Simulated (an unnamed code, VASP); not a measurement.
# Cross-check of BaO between VASP and the unnamed code, part 2 of 2

Aim: how closely do two programs agree when they are given the same cell, functional and k mesh?  Other levels of theory on this material are compared in a session of their own.

VASP 6.6.1 and the unnamed code.

So far: The starting structure; the unnamed code: dielectric response, PBE.

The database entry behind the starting cell differs from later determinations by our own check (about 0.7 % short), so it need not match the best structure at ambient conditions.

**3. VASP: dielectric response, PBE**

Level of this step: PBE; plane waves and PAW (Ba_sv, O) (VASP).

The same cell, functional and mesh now go to VASP, with its own data sets and cutoff.

Lines of VASP's logs that name or quote its potential files are left out.

INCAR reads:

```
SYSTEM = BaO
PREC = Accurate
ENCUT = 520
EDIFF = 1E-08
NELM = 100
ISMEAR = 0
SIGMA = 0.01
LREAL = .FALSE.
ALGO = Normal
GGA = PE
NBANDS = 14
LORBIT = 11
LWAVE = .FALSE.
LCHARG = .FALSE.
KPAR = 4
LEPSILON = .TRUE.
```

POSCAR reads:

```
BaO
1.0
    0.0000000000      2.7500000000      2.7500000000
    2.7500000000      0.0000000000      2.7500000000
    2.7500000000      2.7500000000      0.0000000000
Ba O
1 1
Direct
    0.0000000000      0.0000000000      0.0000000000
    0.5000000000      0.5000000000      0.5000000000
```

KPOINTS reads:

```
Automatic mesh
0
Gamma
8 8 8
0 0 0
```

The projector-augmented-wave data sets are Ba_sv and O (PBE family, release 64).

Command:

```console
$ mpirun -np 4 vasp_std
```

Numbers of over 12 decimals in the logs are rounded to 6 here.

Log:

```text
[banner, memory and clock lines left out]
running    4 mpi-ranks, on    1 nodes
 distrk:  each k-point on    1 cores,    4 groups
 distr:  one band on    1 cores,    1 groups

 POSCAR found type information on POSCAR BaO
 POSCAR found :  2 types and       2 ions
 LDA part: xc-table for (Slater+PW92), standard interpolation
 POSCAR, INCAR and KPOINTS ok, starting setup
 FFT: planning ... GRIDC
 FFT: planning ... GRID_SOFT
 FFT: planning ... GRID
 WAVECAR not read
 entering main loop
       N       E                     dE             d eps       ncg     rms          rms(c)
DAV:   1     0.793407837662E+02    0.79341E+02   -0.78895E+03   812   0.105E+03
DAV:   2    -0.104673333581E+02   -0.89808E+02   -0.79914E+02  1158   0.213E+02
DAV:   3    -0.143479036608E+02   -0.38806E+01   -0.38544E+01  1022   0.440E+01
DAV:   4    -0.143976808299E+02   -0.49777E-01   -0.49767E-01   938   0.514E+00
DAV:   5    -0.143990635428E+02   -0.13827E-02   -0.13827E-02  1006   0.682E-01    0.967E+00
DAV:   6    -0.120085477817E+02    0.23905E+01   -0.93513E+00   830   0.238E+01    0.633E+00
DAV:   7    -0.117921200130E+02    0.21643E+00   -0.68816E-01   886   0.674E+00    0.228E+00
DAV:   8    -0.117679000679E+02    0.24220E-01   -0.10007E-01   962   0.333E+00    0.542E-01
DAV:   9    -0.117689364063E+02   -0.10363E-02   -0.91002E-03   930   0.903E-01    0.166E-01
DAV:  10    -0.117701649024E+02   -0.12285E-02   -0.24605E-03   824   0.412E-01    0.471E-02
DAV:  11    -0.117701263941E+02    0.38508E-04   -0.17403E-04   986   0.130E-01    0.238E-02
DAV:  12    -0.117701335244E+02   -0.71303E-05   -0.29094E-05   830   0.478E-02    0.482E-03
DAV:  13    -0.117701335091E+02    0.15296E-07   -0.90206E-07  1018   0.872E-03    0.143E-03
DAV:  14    -0.117701337654E+02   -0.25629E-06   -0.44214E-07   836   0.546E-03    0.785E-04
DAV:  15    -0.117701337356E+02    0.29741E-07   -0.38979E-08   974   0.147E-03    0.138E-04
DAV:  16    -0.117701337283E+02    0.73517E-08   -0.14940E-09   466   0.356E-04
   1 F= -.11770134E+02 E0= -.11770134E+02  d E =-.121456E-37
 Linear response reoptimize wavefunctions to high precision
DAV:   1    -0.117701337309E+02   -0.26648E-08   -0.22508E-10   538   0.140E-04
DAV:   2    -0.117701337310E+02   -0.19099E-10   -0.48830E-11   424   0.419E-05
 Linear response G [H, r] |phi>, progress :
  Direction:   1
       N       E                     dE             d eps       ncg     rms
RMM:   1    -0.605519019672E+02   -0.60552E+02    0.28094E+02  1762   0.862E+01
RMM:   2    -0.632891552216E+02   -0.27373E+01   -0.10278E+01  1426   0.148E+01
RMM:   3    -0.636492305998E+02   -0.36008E+00   -0.11268E+00  1634   0.374E+00
RMM:   4    -0.636810577949E+02   -0.31827E-01   -0.65372E-02  1726   0.879E-01
RMM:   5    -0.636839365681E+02   -0.28788E-02   -0.52522E-03  1740   0.245E-01
RMM:   6    -0.636842914762E+02   -0.35491E-03   -0.29588E-03  1691   0.696E-02
RMM:   7    -0.636843408321E+02   -0.49356E-04    0.45043E-03  1687   0.223E-02
RMM:   8    -0.636843503092E+02   -0.94772E-05   -0.33204E-04  1676   0.666E-03
RMM:   9    -0.636843510192E+02   -0.70998E-06    0.90004E-05  1661   0.203E-03
RMM:  10    -0.636843539539E+02   -0.29347E-05   -0.56662E-05  1526   0.645E-04
RMM:  11    -0.636843545703E+02   -0.61636E-06    0.40651E-05  1341   0.210E-04
RMM:  12    -0.636843548599E+02   -0.28959E-06    0.17220E-04  1098   0.878E-05
RMM:  13    -0.636843545186E+02    0.34128E-06    0.15101E-06   886   0.509E-05
RMM:  14    -0.636843545379E+02   -0.19286E-07   -0.24668E-06   786   0.422E-05
RMM:  15    -0.636843545326E+02    0.52994E-08   -0.30134E-06   712   0.395E-05
RMM:  16    -0.636843545368E+02   -0.42135E-08   -0.27694E-06   660   0.392E-05
RMM:  17    -0.636843545309E+02    0.59163E-08   -0.28274E-06   559   0.392E-05
 Linear response G [H, r] |phi>, progress :
  Direction:   2
       N       E                     dE             d eps       ncg     rms
RMM:   1    -0.516780732118E+02   -0.51678E+02    0.35432E+02  1763   0.863E+01
RMM:   2    -0.546526831272E+02   -0.29746E+01   -0.70591E+00  1412   0.138E+01
RMM:   3    -0.548769670457E+02   -0.22428E+00   -0.86931E-01  1637   0.350E+00
RMM:   4    -0.549043370534E+02   -0.27370E-01   -0.51162E-02  1739   0.821E-01
RMM:   5    -0.549069997640E+02   -0.26627E-02   -0.41227E-03  1739   0.220E-01
RMM:   6    -0.549072579632E+02   -0.25820E-03   -0.25059E-03  1690   0.636E-02
RMM:   7    -0.549072933248E+02   -0.35362E-04    0.11420E-03  1710   0.198E-02
RMM:   8    -0.549072805957E+02    0.12729E-04    0.35254E-04  1693   0.593E-03
RMM:   9    -0.549072823017E+02   -0.17060E-05   -0.32419E-04  1662   0.178E-03
RMM:  10    -0.549072826558E+02   -0.35402E-06   -0.31300E-05  1538   0.571E-04
RMM:  11    -0.549072799697E+02    0.26860E-05    0.24261E-05  1316   0.186E-04
RMM:  12    -0.549072802979E+02   -0.32818E-06    0.15648E-04  1019   0.788E-05
RMM:  13    -0.549072799429E+02    0.35499E-06    0.71503E-06   843   0.480E-05
RMM:  14    -0.549072799268E+02    0.16089E-07   -0.23125E-07   743   0.411E-05
RMM:  15    -0.549072799147E+02    0.12092E-07    0.31809E-07   694   0.392E-05
RMM:  16    -0.549072799149E+02   -0.16053E-09    0.22645E-07   646   0.390E-05
RMM:  17    -0.549072799148E+02    0.10054E-09    0.21588E-07   561   0.389E-05
 Linear response G [H, r] |phi>, progress :
  Direction:   3
[...]
RMM:   4    -0.341088007880E+00   -0.11800E-03   -0.15179E-04  1797   0.359E-02
RMM:   5    -0.341094418154E+00   -0.64103E-05   -0.14559E-05  1703   0.101E-02
RMM:   6    -0.341095092844E+00   -0.67469E-06   -0.28915E-06  1668   0.273E-03
RMM:   7    -0.341095157770E+00   -0.64926E-07   -0.48116E-06  1601   0.935E-04
RMM:   8    -0.341095163462E+00   -0.56926E-08   -0.21294E-06  1523   0.256E-04
RMM:   9    -0.341095163299E+00    0.16282E-09   -0.44522E-07  1242   0.807E-05
RMM:  10    -0.341095162732E+00    0.56761E-09   -0.18293E-07   875   0.420E-05
RMM:  11    -0.341095161937E+00    0.79485E-09   -0.30252E-09   742   0.371E-05
 change of polarisation eV/A/(eV/A) component  2 :     0.061     0.682    -0.035
 dielectric tensor                  component  2 :     0.265     3.968    -0.153
 Linear response to external field (no local field effect), progress :
  Direction:   3
       N       E                     dE             d eps       ncg     rms          rms(c)
RMM:   1    -0.345436770560E+00   -0.34544E+00   -0.13080E+00  1747   0.282E+00
RMM:   2    -0.352569191847E+00   -0.71324E-02   -0.38424E-02  1563   0.579E-01
RMM:   3    -0.353867272580E+00   -0.12981E-02   -0.23451E-03  1649   0.132E-01
RMM:   4    -0.353960416514E+00   -0.93144E-04   -0.13533E-04  1629   0.316E-02
RMM:   5    -0.353965301012E+00   -0.48845E-05   -0.11115E-05  1502   0.888E-03
RMM:   6    -0.353965714009E+00   -0.41300E-06   -0.22664E-07  1445   0.241E-03
RMM:   7    -0.353965750125E+00   -0.36116E-07   -0.17269E-05  1407   0.766E-04
RMM:   8    -0.353965752101E+00   -0.19762E-08    0.33160E-07  1300   0.228E-04
RMM:   9    -0.353965752572E+00   -0.47136E-09   -0.42437E-07  1074   0.767E-05
RMM:  10    -0.353965752868E+00   -0.29542E-09   -0.62450E-08   741   0.406E-05
 change of polarisation eV/A/(eV/A) component  3 :     0.033    -0.035     0.708
 dielectric tensor                  component  3 :     0.143    -0.153     4.080
 Linear response to external field, progress :
  Direction:   1
       N       E                     dE             d eps       ncg     rms          rms(c)
RMM:   1    -0.382876416790E+00   -0.38288E+00   -0.15564E+00  3542   0.289E+00
RMM:   2    -0.402257837341E+00   -0.19381E-01   -0.46060E-02  3176   0.627E-01    0.906E-01
RMM:   3    -0.389605733564E+00    0.12652E-01   -0.15936E-02  2863   0.813E-01    0.515E-01
RMM:   4    -0.406068603576E+00   -0.16463E-01   -0.12721E-02  2763   0.803E-01    0.155E-01
RMM:   5    -0.416063148402E+00   -0.99945E-02   -0.11935E-03  3016   0.250E-01    0.235E-02
RMM:   6    -0.417376919526E+00   -0.13138E-02   -0.13509E-04  3222   0.497E-02    0.965E-03
RMM:   7    -0.417813929621E+00   -0.43701E-03   -0.15403E-05  3171   0.181E-02    0.356E-03
RMM:   8    -0.417839189160E+00   -0.25260E-04   -0.52936E-06  3358   0.518E-03    0.176E-03
RMM:   9    -0.417905164707E+00   -0.65976E-04   -0.98293E-06  3052   0.338E-03    0.338E-04
RMM:  10    -0.417893355977E+00    0.11809E-04   -0.35591E-06  3346   0.887E-04    0.162E-04
RMM:  11    -0.417900692489E+00   -0.73365E-05   -0.16928E-06  3189   0.315E-04    0.210E-05
RMM:  12    -0.417900561206E+00    0.13128E-06   -0.50349E-07  2628   0.927E-05    0.180E-05
RMM:  13    -0.417900781295E+00   -0.22009E-06   -0.13730E-07  1783   0.499E-05    0.303E-06
 change of polarisation eV/A/(eV/A) component  1 :     0.761     0.041     0.015
 dielectric tensor                  component  1 :     4.312     0.176     0.064
 Linear response to external field, progress :
  Direction:   2
       N       E                     dE             d eps       ncg     rms          rms(c)
RMM:   1    -0.382893571467E+00   -0.38289E+00   -0.15566E+00  3559   0.289E+00
RMM:   2    -0.402253339672E+00   -0.19360E-01   -0.46261E-02  3201   0.633E-01    0.907E-01
RMM:   3    -0.389605693864E+00    0.12648E-01   -0.15963E-02  2873   0.814E-01    0.515E-01
RMM:   4    -0.406067992251E+00   -0.16462E-01   -0.12737E-02  2779   0.803E-01    0.155E-01
RMM:   5    -0.416074310543E+00   -0.10006E-01   -0.11993E-03  3037   0.250E-01    0.234E-02
RMM:   6    -0.417513016925E+00   -0.14387E-02   -0.13685E-04  3226   0.518E-02    0.812E-03
RMM:   7    -0.417811538951E+00   -0.29852E-03   -0.94621E-06  3283   0.160E-02    0.334E-03
RMM:   8    -0.417842409781E+00   -0.30871E-04    0.43914E-06  3392   0.474E-03    0.184E-03
RMM:   9    -0.417906491855E+00   -0.64082E-04   -0.38114E-06  3051   0.337E-03    0.324E-04
RMM:  10    -0.417893647802E+00    0.12844E-04   -0.25570E-06  3395   0.804E-04    0.150E-04
RMM:  11    -0.417900496146E+00   -0.68483E-05   -0.10128E-07  3140   0.350E-04    0.262E-05
RMM:  12    -0.417900311000E+00    0.18515E-06   -0.18756E-07  2680   0.914E-05    0.173E-05
RMM:  13    -0.417900519137E+00   -0.20814E-06   -0.31777E-08  1751   0.488E-05    0.690E-06
 change of polarisation eV/A/(eV/A) component  2 :     0.031     0.761    -0.003
 dielectric tensor                  component  2 :     0.136     4.312    -0.014
 Linear response to external field, progress :
  Direction:   3
       N       E                     dE             d eps       ncg     rms          rms(c)
RMM:   1    -0.382896643550E+00   -0.38290E+00   -0.15566E+00  3559   0.289E+00
RMM:   2    -0.402255963646E+00   -0.19359E-01   -0.46212E-02  3201   0.632E-01    0.907E-01
RMM:   3    -0.389605822803E+00    0.12650E-01   -0.15960E-02  2871   0.813E-01    0.515E-01
RMM:   4    -0.406068533527E+00   -0.16463E-01   -0.12739E-02  2779   0.803E-01    0.155E-01
RMM:   5    -0.416073169794E+00   -0.10005E-01   -0.11990E-03  3035   0.250E-01    0.234E-02
RMM:   6    -0.417514403885E+00   -0.14412E-02   -0.13689E-04  3221   0.518E-02    0.812E-03
RMM:   7    -0.417811576425E+00   -0.29717E-03   -0.35587E-06  3284   0.160E-02    0.334E-03
RMM:   8    -0.417842340745E+00   -0.30764E-04   -0.14662E-05  3393   0.475E-03    0.184E-03
RMM:   9    -0.417906436820E+00   -0.64096E-04   -0.65185E-06  3051   0.337E-03    0.325E-04
RMM:  10    -0.417893671364E+00    0.12765E-04   -0.23189E-06  3405   0.798E-04    0.149E-04
RMM:  11    -0.417900481371E+00   -0.68100E-05   -0.24230E-07  3135   0.344E-04    0.264E-05
RMM:  12    -0.417900322827E+00    0.15854E-06   -0.92074E-08  2714   0.892E-05    0.171E-05
RMM:  13    -0.417900529285E+00   -0.20646E-06   -0.45086E-09  1729   0.481E-05    0.679E-06
 change of polarisation eV/A/(eV/A) component  3 :     0.001     0.023     0.761
 dielectric tensor                  component  3 :     0.005     0.102     4.312
 Born effective charges drift removed
```

From OUTCAR (step 3):

```text
ion  position               nearest neighbor table
   1  0.000  0.000  0.000-   2 2.75   2 2.75   2 2.75   2 2.75   2 2.75   2 2.75
   2  0.500  0.500  0.500-   1 2.75   1 2.75   1 2.75   1 2.75   1 2.75   1 2.75

  LATTYP: Found a face centered cubic cell.
 ALAT       =     5.5000000000

 Subroutine GETGRP returns: Found 48 space group operations
 (whereof 48 operations were pure point group operations)

The static configuration has the point symmetry O_h .

 Found     29 irreducible k-points:

   k-points           NKPTS =     29   k-points in BZ     NKDIM =     29   number of bands    NBANDS=     14

   dimension x,y,z NGX =    30 NGY =   30 NGZ =   30
   dimension x,y,z NGXF=    60 NGYF=   60 NGZF=   60

   ENCUT  =  520.0 eV  38.22 Ry    6.18 a.u.   7.23  7.23  7.23*2*pi/ulx,y,z

   NELECT =      16.0000    total number of electrons

 k-points in reciprocal lattice and weights: Automatic mesh
   0.00000000  0.00000000  0.00000000       0.002
   0.12500000  0.00000000  0.00000000       0.016
   0.25000000  0.00000000  0.00000000       0.016
   0.37500000  0.00000000  0.00000000       0.016
   0.50000000  0.00000000  0.00000000       0.008
   0.12500000  0.12500000  0.00000000       0.012
   0.25000000  0.12500000  0.00000000       0.047
   0.37500000  0.12500000  0.00000000       0.047
   0.50000000  0.12500000  0.00000000       0.047
[...]
-0.37500000  0.50000000  0.12500000       0.023
  -0.25000000  0.50000000  0.25000000       0.012

 average (electrostatic) potential at core
       1 -35.6547       2 -70.6863

  Total        1.2664082      1.2664082      1.2664082      0.0000000     -0.0000000      0.0000000
  in kB       48.7816202     48.7816202     48.7816202      0.0000000     -0.0000000      0.0000000
  external PRESSURE =      48.7816202 kB  Pullay stress =       0.0000000 kB

  energy-cutoff  :      520.00
  volume of cell :       41.59
      direct lattice vectors                 reciprocal lattice vectors
     0.000000000  2.750000000  2.750000000    -0.181818182  0.181818182  0.181818182
     2.750000000  0.000000000  2.750000000     0.181818182 -0.181818182  0.181818182
     2.750000000  2.750000000  0.000000000     0.181818182  0.181818182 -0.181818182

 POSITION                                       TOTAL-FORCE (eV/Angst)
 -----------------------------------------------------------------------------------
      0.00000      0.00000      0.00000         0.000000      0.000000      0.000000
      2.75000      2.75000      2.75000         0.000000      0.000000     -0.000000
 -----------------------------------------------------------------------------------
    total drift:                                0.000000      0.000000      0.000000

 MACROSCOPIC STATIC DIELECTRIC TENSOR (including local field effects in DFT)
 ------------------------------------------------------
           4.312272     0.000000     0.000000
           0.000000     4.312272     0.000000
          -0.000000     0.000000     4.312272
 ------------------------------------------------------

 PIEZOELECTRIC TENSOR (including local field effects)  for field in x, y, z        (C/m^2)
          XX          YY          ZZ          XY          YZ          ZX
  --------------------------------------------------------------------------------
  x     0.00000     0.00000     0.00000     0.00000     0.00000     0.00000
  y     0.00000     0.00000     0.00000     0.00000     0.00000     0.00000
  z     0.00000     0.00000     0.00000     0.00000     0.00000     0.00000

 BORN EFFECTIVE CHARGES (including local field effects) (in |e|, cummulative output)
 ---------------------------------------------------------------------------------
 ion    1
    1     2.78837    -0.00000     0.00000
    2     0.00000     2.78837     0.00000
    3     0.00000    -0.00000     2.78837
 ion    2
    1    -2.78837     0.00000    -0.00000
    2    -0.00000    -2.78837    -0.00000
    3    -0.00000     0.00000    -2.78837
```

**4. Differences**

Known differences besides the potentials themselves: the cutoff is 420 eV in the unnamed code and 520 eV in VASP; VASP leaves aspherical gradient terms in its spheres out (LASPH is not set), the unnamed code keeps them. Total energies have different zeros and are not compared.

Compared:

| quantity | unnamed code | VASP | difference |
| --- | --- | --- | --- |
| ε∞ xx | 4.20 | 4.31 | -2.51 % |
| ε∞ yy | 4.20 | 4.31 | -2.51 % |
| ε∞ zz | 4.20 | 4.31 | -2.51 % |
| Born charge of Ba1 (mean of the diagonal) (e) | 2.77 | 2.79 | -0.02 |
| Born charge of O2 (mean of the diagonal) (e) | -2.77 | -2.79 | +0.02 |

**5. Results**

```yaml
difference_in_eps_infinity_xx_dielectric_response_pbe: -2.5 %
```

The difference in ε∞ xx is -2.5 % (dielectric response, PBE), within the 5 % picked in this series as the mark of a large difference. 10 further runs of this series are not shown here. Such differences can come from data sets, numerical settings and the points named under the comparisons, not from the functional's error against experiment.

[Lines on the potential files, build, host, timing and source positions are cut from VASP's logs without a mark.]

[Logs are printed without paths, hosts, clocks, repeated set-up lines and the standing remarks that a program may print on its own settings, such as how far it seeks lower states.]

[Hosts, paths, dates, database ids (printed as entryN), source tags and the programs' standing remarks are cut or masked in the printed files.]
